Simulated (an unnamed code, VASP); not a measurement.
# La2O3 in two plane-wave programs

One calculation is typed for both programs; each brings its own data sets. How far apart do they land? The cell is taken from a series of runs on this material, whose earlier steps may have relaxed, scaled, displaced or heated it; both programs get it as it stands.

Program: the unnamed code. Level of theory: plane waves, with VASP 6.6.1 beside it; PBE. Results are calculated unless marked as measured.

**1. Starting point**

The structure is trigonal, space group P-3m1 (No. 164). Conventional cell: a = 3.911 Å, b = 3.911 Å, c = 6.031 Å, α = 90.00°, β = 90.00°, γ = 120.00°. Nearest to O lie 4 La at 2.35 to 2.43 Å. Nearest to O lie 6 La at 2.70 Å. Nearest to La lie 7 O at 2.35 to 2.70 Å. Farther neighbours and most contacts between anions are not listed.

**2. The unnamed code: zone-centre phonons, PBE**

The unnamed code runs on its PAW soft_1 files.

Second derivatives magnify differences that forces hide, and they need a tight electronic threshold.

input.yaml reads:

```yaml
crystal:
  lattice:
    - [3.9108000051, 0.0, 0.0]
    - [-1.9554000025, 3.3868521536, 0.0]
    - [0.0, 0.0, 6.0311665615]
  atoms:
    - { symbol: O, position: [0.6666666667, 0.3333333333, 0.353024709] }
    - { symbol: O, position: [0.3333333333, 0.6666666667, 0.646975291] }
    - { symbol: O, position: [0.0, 0.0, 0.0] }
    - { symbol: La, position: [0.6666666667, 0.3333333333, 0.7556237006] }
    - { symbol: La, position: [0.3333333333, 0.6666666667, 0.2443762994] }
kpoints:
  mp_grid: { grid: [9, 9, 4] }
hamiltonian:
  xc: pbe
  pseudopotentials: { kind: paw, paw: { folder: soft_1 } }
scf:
  occupations: { method: fixed }
output:
  eigenvalues: true
phonons:
  method: dfpt
  dielectric: true
  rigid_motions: translations
```

On the command line:

```console
dft run input.yaml --threads 4 --pin off --max-ram 16384MiB --backend cpu --events-out ev --progress --plain --runs-dir out
```

Numbers of over 12 decimals in the logs are rounded to 6 here.

Log:

```text
Engine: dft, x86_64-unknown-linux-gnu
Pseudopotentials: kind: paw
Pseudopotential: O, paw, valence charge 6, recommended cutoff 420 eV (normal), soft_1/O.paw
Pseudopotential: La, paw, valence charge 11, recommended cutoff 420 eV (normal), soft_1/La.paw
Functional definition: PBE
  parameter kappa = 0.804
  parameter beta = 0.066725
  exchange = pbe_x(kappa = kappa, mu = beta*pi^2/3)
  correlation = pbe_c(beta = beta)
Crystal: 5 atoms, lattice volume = 79.885 Å³
Basis set: ecut = 420 eV, 1533 PW (Γ), exchange–correlation on 54×54×90 points (8 copies of the dense FFT grid, shifted against one another)
Bands: 25, of which v1, the nominal top of the filled ones, is band 20 counted from 1 (19 counted from 0)
Symmetry: 12 space group operations
k-points: 95 of 324 (irreducible under 2 space group operations, time reversal used)
Non-local potential: O, projectors of the file, l = 0: 2, l = 1: 2, l = 2: 1
Non-local potential: La, projectors of the file, l = 0: 3, l = 1: 2, l = 2: 2, l = 3: 3
PAW form: soft (Blöchl's): semilocal exchange-correlation on the pseudo side does not see the compensation charge
PAW one-centre angular grid: O, 110 points (default); XC on 64 Gauss nodes
PAW one-centre angular grid: La, 590 points (default); XC on 64 Gauss nodes
Initial density: superposition of atomic densities (chi_scale 0.1, normalization cell, long waves kept (reshape's long-wave potential 0.03 eV rms))
Initial wavefunctions: pseudopotential atomic-orbital guess
Functional: x = pbe(κ = 0.804, μ = 0.219515), c = pbe(β = 0.066725)
SCF iter   1: F=—  HF=-14212.784900 eV  |F-HF|=—  |Δ(HF+E_count)|=         —  Δρ=5.97e-2  dr2=2.71e0  ethr=3.10e-3  ⟨swp⟩=4.1  Hψ=9631  notcnv=0  defer=161
preconditioner: auto → Resta (q_TF=auto, 2.431 Å⁻¹)  ε∞=5.5  [insulator: Δε(μ)=3.042 eV  Ē_g=11.756 eV  n_scr=22 (ndim 8)  ℏωp=24.9 eV  f_vac=0.000  ε∞_Penn≈5.5]
SCF iter   2: F=—  HF=-14212.488975 eV  |F-HF|=—  |Δ(HF+E_count)|=   2.96e-1  Δρ=2.93e-2  dr2=8.85e-1  ethr=3.10e-3  ⟨swp⟩=4.9  Hψ=6078  notcnv=0  defer=170
SCF iter   3: F=—  HF=-14212.427548 eV  |F-HF|=—  |Δ(HF+E_count)|=   6.14e-2  Δρ=1.61e-2  dr2=2.57e-1  ethr=2.21e-3  ⟨swp⟩=2.3  Hψ=3736  notcnv=0  defer=217
SCF iter   4: F=—  HF=-14212.441725 eV  |F-HF|=—  |Δ(HF+E_count)|=   1.42e-2  Δρ=7.96e-3  dr2=7.03e-2  ethr=6.42e-4  ⟨swp⟩=3.0  Hψ=3491  notcnv=0  defer=217
SCF iter   5: F=—  HF=-14212.446714 eV  |F-HF|=—  |Δ(HF+E_count)|=   4.99e-3  Δρ=3.67e-3  dr2=1.36e-2  ethr=1.76e-4  ⟨swp⟩=3.9  Hψ=3860  notcnv=0  defer=278
SCF iter   6: F=—  HF=-14212.447366 eV  |F-HF|=—  |Δ(HF+E_count)|=   6.52e-4  Δρ=1.01e-3  dr2=1.16e-3  ethr=3.40e-5  ⟨swp⟩=2.9  Hψ=3479  notcnv=0  defer=280
SCF iter   7: F=—  HF=-14212.448889 eV  |F-HF|=—  |Δ(HF+E_count)|=   1.52e-3  Δρ=2.76e-4  dr2=7.55e-5  ethr=2.89e-6  ⟨swp⟩=4.0  Hψ=4557  notcnv=0  defer=283
SCF iter   8: F=—  HF=-14212.448928 eV  |F-HF|=—  |Δ(HF+E_count)|=   3.84e-5  Δρ=9.14e-5  dr2=7.56e-6  ethr=1.89e-7  ⟨swp⟩=2.7  Hψ=4026  notcnv=0  defer=281
SCF iter   9: F=—  HF=-14212.448934 eV  |F-HF|=—  |Δ(HF+E_count)|=   6.47e-6  Δρ=1.54e-5  dr2=2.42e-7  ethr=1.89e-8  ⟨swp⟩=2.0  Hψ=4008  notcnv=0  defer=277
SCF iter  10: F=—  HF=-14212.448934 eV  |F-HF|=—  |Δ(HF+E_count)|=   8.43e-8  Δρ=3.33e-6  dr2=1.16e-8  ethr=6.05e-10  ⟨swp⟩=2.0  Hψ=4228  notcnv=0  defer=246
SCF iter  11: F=—  HF=-14212.448934 eV  |F-HF|=—  |Δ(HF+E_count)|=   9.43e-9  Δρ=7.09e-7  dr2=3.59e-10  ethr=2.90e-11  ⟨swp⟩=2.0  Hψ=3780  notcnv=0  defer=246
SCF iter  12: F=-14212.448934 eV  HF=-14212.448934 eV  |F-HF|=2.55e-11  |Δ(HF+E_count)|=  4.60e-10  Δρ=1.47e-7  dr2=1.53e-11  ethr=1.00e-12  ⟨swp⟩=19.4  Hψ=19964  notcnv=0
SCF 1 converged in 12 iterations: F = -14212.448934 eV  dr2 = 1.53e-11
  greatest PAW one-centre occupation: 0.971 electrons in one spin orbital (limit 2), on the La atom at site 4 (counted from 0), in its partial waves of l = 0
NSCF: frozen V_eff on 4 k-points
DFPT response loops at Γ: preconditioner auto → Resta (q_TF=auto, 2.431 Å⁻¹)  ε∞=3.9 (no band partly filled); β = 1.00, the filter's whole step (`scf.mixing.beta` (0.50) is not read by the response loops at its default; to damp them type it under 1.00, their step now; it binds the ground state too); Broyden in place of MSR1
── the response to a field inside a basis, on 10×10×4 k-points: an SCF that follows is theirs, and a resumed run solves both again ──
Bands: 21, of which v1, the nominal top of the filled ones, is band 20 counted from 1 (19 counted from 0)
k-points: 110 of 400 (irreducible under 4 space group operations)
Initial density: handed on by an earlier stage of this run
Initial wavefunctions: pseudopotential atomic-orbital guess (no wavefunctions were taken with the density)
Eigensolver: Dense (110 Hₖ)
SCF iter   1: F=—  HF=-14212.438228 eV  |F-HF|=—  |Δ(HF+E_count)|=         —  Δρ=2.36e-4  dr2=9.54e-6  ethr=1.00e-1
preconditioner: auto → Resta (q_TF=auto, 2.431 Å⁻¹)  ε∞=5.4  [insulator: Δε(μ)=3.954 eV  Ē_g=11.949 eV  n_scr=22 (ndim 8)  ℏωp=24.9 eV  f_vac=0.022  ε∞_Penn≈5.4]
SCF iter   2: F=—  HF=-14212.438231 eV  |F-HF|=—  |Δ(HF+E_count)|=   3.03e-6  Δρ=9.94e-5  dr2=3.70e-6  ethr=2.39e-8
SCF iter   3: F=—  HF=-14212.438232 eV  |F-HF|=—  |Δ(HF+E_count)|=   9.88e-7  Δρ=5.42e-5  dr2=5.00e-7  ethr=9.24e-9
SCF iter   4: F=-14212.438232 eV  HF=-14212.438232 eV  |F-HF|=1.11e-8  |Δ(HF+E_count)|=   3.76e-7  Δρ=6.28e-6  dr2=2.85e-8  ethr=1.25e-9
SCF 1 converged in 4 iterations: F = -14212.438232 eV  dr2 = 2.85e-8
DFPT response loops at Γ: mixed as the last ones told, above
SCF converged after 12 iterations
Free energy (F): -14212.448934 eV
Harris-Foulkes:  -14212.448934 eV  (|F-HF|=2.55e-11)
Internal energy: -14212.448934 eV  (E = F + TS)
E sigma→0 (E₀):  -14212.448934 eV
Fermi energy:    9.954709 eV
--- Per-component energies (eV) ---
  E_band       = 4.108746
  E_kinetic    = 884.218855
  E_local      = -1463.158255  (includes V_loc(G=0)·N_el)
  E_nonlocal   = 331.385534
  E_hartree    = 548.900714
  E_xc         = -505.217931
  E_vxc        = -570.172956  (∫ρ·V_xc dr)
  E_paw        = -11321.351178  (= ΣΔE_a)
  E_vpaw       = -275.968047  (= ΣTr[D̂ρ^β])
  E_aug_tail   = 0.002287  (compensation charges beyond the density's cutoff)
  E_ewald      = -2687.228961
  E_smearing   = -0.000000  (= −TS)
  E_closure    = 0.000000  (closes the sum)
  Σ components = -14212.448934   (vs F -14212.448934, Δ=0.00e0)
--- Band table (eV; the first three rows and the last of 95) ---
  k-point 0: bands = [... 16 lower, 8.2463, 9.5455, 9.5455, 9.8182, 14.3372, 14.5292, 14.5292, 15.2624, ... 1 higher]
  k-point 1: bands = [... 16 lower, 8.6450, 9.5130, 9.5957, 9.5957, 14.4655, 14.6016, 14.6016, 15.2011, ... 1 higher]
  k-point 2: bands = [... 16 lower, 8.9301, 9.1337, 9.6541, 9.6541, 14.6685, 14.6685, 14.6858, 15.0072, ... 1 higher]
  k-point 94: bands = [... 16 lower, 9.2158, 9.2562, 9.6778, 9.9437, 14.5345, 14.6717, 14.7925, 15.1968, ... 1 higher]
--- Phonons (Γ-DFPT): 6 representative perturbations + reference, on 95 of 324 k-points (Σ response iterations 23) ---
  k mesh reduced under 2 symmetry operations, with k and −k counted as one. Each operation leaves every solved perturbation unchanged. A smaller set is not considered because the run solves the response to a homogeneous field
  ASR residual: 1.121e-4 → 0.000e0 eV/Å²; symmetrization residual: 2.288e-6 eV/Å²
  ASR residual per site (eV/Å²): 6.67e-5 6.67e-5 1.12e-4 6.66e-5 6.66e-5
  Γ frequencies (cm⁻¹): 0.00 0.00 0.00 104.48 104.48 194.22 199.00 199.33 199.33 365.54 365.54 391.79 398.47 398.47 441.90
  ε∞ (high-frequency dielectric tensor):
        4.856088    -0.000000     0.000000
       -0.000000     4.856088    -0.000000
        0.000000    -0.000000     4.769181
  ε⁰ (static dielectric tensor: ions relaxed, cell fixed):
       24.747627    -0.000000     0.000000
       -0.000000    24.747627    -0.000000
        0.000000    -0.000000    26.053364
  ε⁰ − ε∞ (ionic part):
       19.891539    -0.000000    -0.000000
       -0.000000    19.891539    -0.000000
       -0.000000    -0.000000    21.284183
  softest optical mode at Γ: 104.48 cm⁻¹; the repairs (sum rule, projections) moved no ω² at Γ by more than (1.58 cm⁻¹)²
  Born effective charges Z* (e; rows j = field, columns β = displacement):
    site 0:
        -2.87139    0.00000   -0.00000
         0.00000   -2.87139    0.00000
        -0.00000    0.00000   -2.56866
    site 1:
        -2.87139    0.00000   -0.00000
         0.00000   -2.87139    0.00000
        -0.00000    0.00000   -2.56866
    site 2:
        -2.74643    0.00000   -0.00000
         0.00000   -2.74643    0.00000
        -0.00000    0.00000   -2.57549
    site 3:
         4.24460   -0.00000    0.00000
        -0.00000    4.24460   -0.00000
         0.00000   -0.00000    3.85640
    site 4:
         4.24460   -0.00000    0.00000
        -0.00000    4.24460   -0.00000
         0.00000   -0.00000    3.85640
  Z* charge neutrality: 1.885e-3 e pre-enforcement
  solved inside a basis spanned on kpoints, on 10×10×4 k-points, its susceptibility summed on 12×12×6: ε∞ is read to err by 1.3e-2, Z* by 1.4e-2 e (field_mesh: kpoints solves on kpoints); Z* is corrected for what the basis lacks
  optical modes at Γ without the LO–TO term, one row a degenerate level:
      ω (cm⁻¹)  modes    IR ((D/Å)²/amu)
[...]
optical modes at Γ + LO–TO along q̂ = [1.0000, 0.0000, 0.0000]:
      ω (cm⁻¹)  modes    IR ((D/Å)²/amu)
[...]
optical modes at Γ + LO–TO along q̂ = [0.0000, 1.0000, 0.0000]:
      ω (cm⁻¹)  modes    IR ((D/Å)²/amu)
[...]
optical modes at Γ + LO–TO along q̂ = [0.0000, 0.0000, 1.0000]:
      ω (cm⁻¹)  modes    IR ((D/Å)²/amu)
        104.48      2             0.0000
        194.22      1             0.0000
        199.33      2            49.8610
        365.54      2            31.4192
        391.79      1             0.0000
        398.47      2             0.0000
        402.80      1             7.3754
        510.25      1            26.1586
```

Wall time 49 s (4 threads of Intel Xeon 6975P-C (Granite Rapids), shared host); peak memory 1.4 GiB.

The column dr2 measures how far the density is from self-consistency, as an energy; F and HF (Harris–Foulkes) agree once it is small.

[end of part 1 of 3]

[Lines on the potential files, build, host, timing and source positions are cut from VASP's logs without a mark.]

[Logs are printed without paths, hosts, clocks, repeated set-up lines and the standing remarks that a program may print on its own settings, such as how far it seeks lower states.]

[Hosts, paths, dates, database ids (printed as entryN), source tags and the programs' standing remarks are cut or masked in the printed files.]

[VASP runs that did not converge can be left out without a line of their own.]
